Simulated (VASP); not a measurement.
# YZn (Pm-3m) in VASP: further runs

Runs on YZn. Level: r2SCAN. Tasks: single point.

All numbers are computed with VASP 6.6.1; they aren't measurements. Logs are shortened: lines on timing, memory, paths and dates and some standing lists are left out, and cuts for length are marked.

### 1 Starting point

Symmetry: Pm-3m, No. 221, cubic system. Conventional cell: a = 3.588 Å, b = 3.588 Å, c = 3.588 Å, α = 90.00°, β = 90.00°, γ = 90.00°. Y (site symmetry m-3m) is surrounded by 8 Zn at 3.11 Å. Zn (site symmetry m-3m) has 8 Y at 3.11 Å as nearest neighbours.

### 2 Single point, r2SCAN

Contents of POSCAR:

```
YZn
1.0
    3.5878978100      0.0000000000      0.0000000000
    0.0000000000      3.5878978100      0.0000000000
    0.0000000000      0.0000000000      3.5878978100
Y Zn
1 1
Direct
    0.0000000000      0.0000000000      0.0000000000
    0.5000000000      0.5000000000      0.5000000000
```

Contents of INCAR.step1:

```
PREC = Accurate
ENCUT = 520
ISMEAR = -1
SIGMA = 0.1
LREAL = False
LASPH = True
NELM = 80
NBANDS = 18
GGA = PE
ALGO = Normal
EDIFF = 1E-4
LWAVE = True
LCHARG = False
```

Contents of INCAR.step2:

```
PREC = Accurate
ENCUT = 520
EDIFF = 1E-6
ISMEAR = -1
SIGMA = 0.1
LREAL = False
LASPH = True
NELM = 80
ALGO = Normal
ISIF = 2
LWAVE = False
LCHARG = False
METAGGA = R2SCAN
LMIXTAU = True
NBANDS = 18
ISTART = 1
```

Contents of KPOINTS:

```
Automatic mesh
0
Gamma
  9 9 9
```

Potentials or basis: VASP PAW PBE potentials, release 64 (Y_sv, Zn).

Launch:

```sh
cat potpaw_PBE.64/Y_sv/POTCAR potpaw_PBE.64/Zn/POTCAR > POTCAR
cp INCAR.step1 INCAR
mpirun -np 1 vasp_std > vasp.out
cp INCAR.step2 INCAR
mpirun -np 1 vasp_std > vasp.out
```

OUTCAR:

```text
PREC = Accurate
   ENCUT = 520
   EDIFF = 1E-6
   ISMEAR = -1
   LREAL = False
   LASPH = True
   NELM = 80
   ISIF = 2
   METAGGA = R2SCAN
   ISTART = 1

 ion  position               nearest neighbor table
   1  0.000  0.000  0.000-   2 3.11   2 3.11   2 3.11   2 3.11   2 3.11   2 3.11   2 3.11   2 3.11

   2  0.500  0.500  0.500-   1 3.11   1 3.11   1 3.11   1 3.11   1 3.11   1 3.11   1 3.11   1 3.11

  LATTYP: Found a simple cubic cell.
 ALAT       =     3.5878978100

  Lattice vectors:

 A1 = (   3.5878978100,   0.0000000000,   0.0000000000)
 A2 = (   0.0000000000,   3.5878978100,   0.0000000000)
 A3 = (   0.0000000000,   0.0000000000,   3.5878978100)

Analysis of symmetry for initial positions (statically):
=====================================================================
 Subroutine PRICEL returns:
 Original cell was already a primitive cell.

 Routine SETGRP: Setting up the symmetry group for a
 simple cubic supercell.

 Subroutine GETGRP returns: Found 48 space group operations
 (whereof 48 operations were pure point group operations)
 out of a pool of 48 trial point group operations.

The static configuration has the point symmetry O_h .

Analysis of symmetry for dynamics (positions and initial velocities):
=====================================================================
 Subroutine PRICEL returns:
 Original cell was already a primitive cell.

 Routine SETGRP: Setting up the symmetry group for a
 simple cubic supercell.

 Subroutine GETGRP returns: Found 48 space group operations
 (whereof 48 operations were pure point group operations)
 out of a pool of 48 trial point group operations.

The dynamic configuration has the point symmetry O_h .

 Subroutine INISYM returns: Found 48 space group operations
 (whereof 48 operations are pure point group operations),
 and found     1 'primitive' translations

----------------------------------------------------------------------------------------

                                     Primitive cell

  volume of cell :      46.1870

  direct lattice vectors                    reciprocal lattice vectors
     3.587897810  0.000000000  0.000000000     0.278714739  0.000000000  0.000000000
     0.000000000  3.587897810  0.000000000     0.000000000  0.278714739  0.000000000
[... 81 lines left out ...]
   LSORBIT =      F    spin-orbit coupling
   LASPH  =      T    aspherical Exc in radial PAW
   ENCUT  =  520.0 eV  38.22 Ry    6.18 a.u.   6.67  6.67  6.67*2*pi/ulx,y,z
   NELM   =     80;   NELMIN=  2; NELMDL=  0     # of ELM steps
   EDIFF  = 0.1E-05   stopping-criterion for ELM
   LREAL  =      F    real-space projection
   EDIFFG = 0.1E-04   stopping-criterion for IOM
   NSW    =      0    number of steps for IOM
   IBRION =     -1    ionic relax: 0-MD 1-quasi-New 2-CG
   NFREE  =      0    steps in history (QN), initial steepest desc. (CG)
   ISIF   =      2    stress and relaxation
   ISYM   =      2    0-nonsym 1-usesym 2-fastsym
   POTIM  = 0.5000    time-step for ionic-motion
   TEBEG  =    0.0;   TEEND  =   0.0 temperature during run
   PSTRESS=    0.0 pullay stress
   NELECT =      23.0000    total number of electrons
   NUPDOWN=      -1.0000    fix difference up-down
   EMIN   =  10.00;   EMAX   =-10.00  energy-range for DOS
   EFERMI =   0.00;   METHOD = LEGACY
   ISMEAR =    -1;   SIGMA  =   0.10  broadening in eV -4-tet -1-fermi 0-gaus
   EFERMI_NEDOS =   21; number of points for ismear=-14 and -15
   IALGO  =     38    algorithm
   IMIX   =      4    mixing-type and parameters
     AMIX     =   0.40;   BMIX     =  1.00
     AMIX_MAG =   1.60;   BMIX_MAG =  1.00
  volume/ion in A,a.u.               =      23.09       155.84
  Fermi-wavevector in a.u.,A,eV,Ry     =   1.297610  2.452127 22.909362  1.683791
  Thomas-Fermi vector in A             =   2.428991
   LORBIT       =      0    0 simple, 1 ext, 2 COOP (PROOUT), +10 PAW based schemes
   METAGGA = R2SCAN    functional components
   LHFCALC =     F    Hartree Fock is set to
   AEXX    =    0.0000 exact exchange contribution
   IVDW    =     0    specifies the selected vdW correction
   LEPSILON=     F    determine dielectric tensor
   LRPA    =     F    only Hartree local field effects (RPA)
 non-spin polarized calculation
  energy-cutoff  :      520.00
  volume of cell :       46.19
 maximum number of plane-waves:      1267
 NGX is ok and might be reduce to    28
   NGX = 13   NGY = 13   NGZ = 13

 number of electron      22.9999980 magnetization

 Free energy of the ion-electron system (eV)
  ---------------------------------------------------
  ext. energy  EPLUGINS =         0.00000000
  ---------------------------------------------------
  free energy    TOTEN  =       -30.01657597 eV

  energy without entropy =      -29.96396803  energy(sigma->0) =      -29.99027200

 E-fermi :   3.1224     XC(G=0): -11.0897

 val. band max:        3.0979655108   @ k =   0.4444   0.3333   0.0000
 cond. band min:       3.1317897129   @ k =   0.1111   0.0000   0.0000
 fundamental gap:      0.0338242021
 Fermi energy:         3.1224428685

 k-point     1 :       0.0000    0.0000    0.0000
  band No.  band energies     occupation
      1     -41.2506      2.00000
      2     -20.4413      2.00000
      3     -20.4413      2.00000
      4     -20.4413      2.00000
      5      -4.2436      2.00000
      6      -4.2353      2.00000
[... 481 lines left out ...]
      5      -4.1864      2.00000
      6      -4.1345      2.00000
[... 10 lines left out ...]
     17       8.9930      0.00000
     18      10.9872      0.00000

 [... further k-points ...]

------------------------ aborting loop because EDIFF is reached ----------------------------------------

  FORCE on cell =-STRESS in cart. coord.  units (eV):
  Direction    XX          YY          ZZ          XY          YZ          ZX
  --------------------------------------------------------------------------------------
  -------------------------------------------------------------------------------------
  Total       -0.3417933     -0.3417933     -0.3417933      0.0000000     -0.0000000     -0.0000000
  in kB      -11.8564311    -11.8564311    -11.8564311      0.0000000     -0.0000000     -0.0000000
  external PRESSURE =     -11.8564311 kB  Pullay stress =       0.0000000 kB

 VOLUME and BASIS-vectors are now :
 -----------------------------------------------------------------------------
  energy-cutoff  :      520.00
  volume of cell :       46.19
      direct lattice vectors                 reciprocal lattice vectors
     3.587897810  0.000000000  0.000000000     0.278714739  0.000000000  0.000000000
     0.000000000  3.587897810  0.000000000     0.000000000  0.278714739  0.000000000
     0.000000000  0.000000000  3.587897810     0.000000000  0.000000000  0.278714739

 POSITION                                       TOTAL-FORCE (eV/Angst)
 -----------------------------------------------------------------------------------
      0.00000      0.00000      0.00000         0.000000      0.000000      0.000000
      1.79395      1.79395      1.79395         0.000000      0.000000      0.000000
 -----------------------------------------------------------------------------------
    total drift:                                0.000000      0.000000      0.000000

  FREE ENERGIE OF THE ION-ELECTRON SYSTEM (eV)
  ---------------------------------------------------
  free  energy   TOTEN  =       -30.0165759652 eV

  energy  without entropy=      -29.9639680336  energy(sigma->0) =      -29.99027200
```

OUTCAR.step1:

```text
PREC = Accurate
   ENCUT = 520
   ISMEAR = -1
   LREAL = False
   LASPH = True
[... 727 lines left out ...]
      0.00000      0.00000      0.00000         0.000000      0.000000      0.000000
      1.79395      1.79395      1.79395         0.000000      0.000000      0.000000
 -----------------------------------------------------------------------------------
    total drift:                                0.000000      0.000000      0.000000

  FREE ENERGIE OF THE ION-ELECTRON SYSTEM (eV)
  ---------------------------------------------------
  free  energy   TOTEN  =        -8.3140009507 eV

  energy  without entropy=       -8.2484372418  energy(sigma->0) =       -8.28121910
```

Run time: 58 s. Hardware: 1 thread of Intel Xeon Platinum 8559C (Emerald Rapids), shared host; peak memory 0.2 GiB.

Results:

```
Free energy            : -30.0166 eV
Pressure               : -1.2 GPa
Band gap on the k mesh : none (metal or under the smearing width)
```

Caveat: the PAW data sets were made with another functional, which shifts forces and pressure a little.

### 3 Single point, r2SCAN

This run uses another cell than the first one, of 23.55 Å³/atom, 1.020 times its volume.

Contents of POSCAR:

```
YZn
1.0
    3.6111965000      0.0000000000      0.0000000000
    0.0000000000      3.6111965000      0.0000000000
    0.0000000000      0.0000000000      3.6111965000
Y Zn
1 1
Direct
    0.0000000000      0.0000000000      0.0000000000
    0.5000000000      0.5000000000      0.5000000000
```

Contents of INCAR.step1:

```
SYSTEM = YZn
PREC = Accurate
ENCUT = 520
ISMEAR = -1
SIGMA = 0.1
LREAL = .FALSE.
LASPH = .TRUE.
NELM = 100
NBANDS = 18
GGA = PE
ALGO = Normal
EDIFF = 1E-4
LWAVE = .TRUE.
LCHARG = .FALSE.
```

Contents of INCAR.step2:

```
SYSTEM = YZn
PREC = Accurate
ENCUT = 520
EDIFF = 1E-6
ISMEAR = -1
SIGMA = 0.1
LREAL = .FALSE.
LASPH = .TRUE.
NELM = 100
ALGO = Normal
ISIF = 2
LWAVE = .FALSE.
LCHARG = .TRUE.
METAGGA = R2SCAN
LMIXTAU = .TRUE.
LELF = .TRUE.
LVHAR = .TRUE.
NBANDS = 18
ISTART = 1
```

Contents of KPOINTS:

```
regular mesh
0
G
  9 9 9
  0 0 0
```

Potentials or basis: VASP PAW PBE potentials, release 64 (Y_sv, Zn).

Launch:

```sh
cat potpaw_PBE.64/Y_sv/POTCAR potpaw_PBE.64/Zn/POTCAR > POTCAR
cp INCAR.step1 INCAR
mpirun -np 1 vasp_std > vasp.out
cp INCAR.step2 INCAR
mpirun -np 1 vasp_std > vasp.out
```

Wall time 57 s (1 thread of Intel Xeon Platinum 8559C (Emerald Rapids), shared host); peak memory 0.19 GiB.

Results (log left out):

```yaml
Free_energy: -30.0065 eV
Pressure: -2.3 GPa
Band_gap_on_the_k_mesh: none (metal or under the smearing width)
```

Levels at points of the mesh, in eV from the Fermi level:
```tsv
k point	band 8	band 9	band 10	band 11	band 12	band 13	band 14	band 15	band 16	band 17
(0.00, 0.00, 0.00)	-7.12	-7.12	-7.12	0.10	0.10	4.41	4.41	4.41	4.73	4.73
```

Caveat: the PAW data sets were made with another functional, which shifts forces and pressure a little.

### 4 Single point, r2SCAN

This run uses another cell than the first one, of 24.00 Å³/atom, 1.039 times its volume.

Contents of POSCAR:

```
YZn
1.0
    3.6341983700      0.0000000000      0.0000000000
    0.0000000000      3.6341983700      0.0000000000
    0.0000000000      0.0000000000      3.6341983700
Y Zn
1 1
Direct
    0.0000000000      0.0000000000      0.0000000000
    0.5000000000      0.5000000000      0.5000000000
```

Contents of INCAR.step1:

```
PREC = Accurate
ENCUT = 520
ISMEAR = -1
SIGMA = 0.1
LREAL = False
LASPH = True
NELM = 100
NBANDS = 18
GGA = PE
ALGO = Normal
EDIFF = 1E-4
LWAVE = True
LCHARG = False
```

Contents of INCAR.step2:

```
PREC = Accurate
ENCUT = 520
EDIFF = 1E-6
ISMEAR = -1
SIGMA = 0.1
LREAL = False
LASPH = True
NELM = 100
ALGO = Normal
ISIF = 2
LWAVE = False
LCHARG = False
METAGGA = R2SCAN
LMIXTAU = True
NBANDS = 18
ISTART = 1
```

Contents of KPOINTS:

```
regular mesh
0
Gamma
  9 9 9
```

Launch:

```sh
cat potpaw_PBE.64/Y_sv/POTCAR potpaw_PBE.64/Zn/POTCAR > POTCAR
cp INCAR.step1 INCAR
mpirun -np 1 vasp_std > vasp.out
cp INCAR.step2 INCAR
mpirun -np 1 vasp_std > vasp.out
```

Run time: 56 s. Hardware: 1 thread of Intel Xeon Platinum 8559C (Emerald Rapids), shared host; peak memory 0.2 GiB.

It converged, with:

```
Free energy            : -29.9904 eV
Pressure               : -3.3 GPa
Band gap on the k mesh : none (metal or under the smearing width)
```

Levels at points of the mesh, in eV from the Fermi level:
| k point | band 10 | band 11 | band 12 | band 13 | band 14 | band 15 |
| --- | --- | --- | --- | --- | --- | --- |
| (0.00, 0.00, 0.00) | -7.10 | 0.11 | 0.11 | 4.33 | 4.33 | 4.33 |

Caveat: the PAW data sets were made with another functional, which shifts forces and pressure a little.

### 5 The runs side by side

| cell | gap on the mesh (eV) | pressure (GPa) |
| --- | --- | --- |
| Pm-3m, 23.09 Å³/atom | none | -1.2 |
| Pm-3m, 23.55 Å³/atom | none | -2.3 |
| Pm-3m, 24.0 Å³/atom | none | -3.3 |

Alike in all rows: task single point; level r2SCAN; potentials or basis VASP PAW PBE potentials, release 64 (Y_sv, Zn); no spin polarisation; k mesh 9 × 9 × 9; cutoff (eV) 520; smearing fermi-dirac 0.1 eV.

Every run on the cell as given and a fine mesh finds a metal.

Caveats: the PAW data sets were made with another functional, which shifts forces and pressure a little.

Absolute energies hang on the potentials; compare differences alone.
